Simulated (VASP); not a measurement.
Write the native input for VASP 6.6.1 that does the following.

```
Task                   : single point
Functional             : PBEsol
Potentials or basis    : VASP PAW PBE potentials, release 64 (Mo_sv, Pd)
Cutoff                 : 520 eV
k mesh                 : 9 × 9 × 9
Occupations            : fermi-dirac, width 0.1 eV
Spin                   : no spin polarisation
Dipole correction      : no
Further INCAR settings : ALGO = Normal; EDIFF = 1e-06; NBANDS = 19
```

The structure of MoPd lies in POSCAR:

```
MoPd
1.0
    4.8475996114      0.0038239256      0.0023354237
    4.0763403074      2.6234874333      0.0023354237
    4.0763403074      1.2001218397      2.3328950548
Mo Pd
1 1
Direct
    0.0000000000      0.0000000000      0.0000000000
    0.5000000000      0.5000000000      0.5000000000
```

One way to write it, as run:

INCAR

```
ALGO = Normal
EDIFF = 1E-6
ENCUT = 520
GGA = PS
ISIF = 2
ISMEAR = -1
LASPH = T
LCHARG = F
LREAL = F
LWAVE = F
NBANDS = 19
NELM = 60
PREC = Accurate
SIGMA = 0.1
```

KPOINTS

```
k-points
0
Gamma
  9 9 9
```

Potentials or basis: VASP PAW PBE potentials, release 64 (Mo_sv, Pd).

Run with:

```bash
$ cat potpaw_PBE.64/Mo_sv/POTCAR potpaw_PBE.64/Pd/POTCAR > POTCAR
$ mpirun -np 1 vasp_std > vasp.out
```

Results of the run:

* Pressure: 0.1 GPa
* Band gap on the k mesh: zero (bands 12 and 13 overlap by 2.36 eV)

Caveat: the PAW data sets were made with another functional, which shifts forces and pressure a little.

It took 92 s on 1 thread of Intel Xeon 8259CL, on a shared host, peak memory 0.23 GiB.
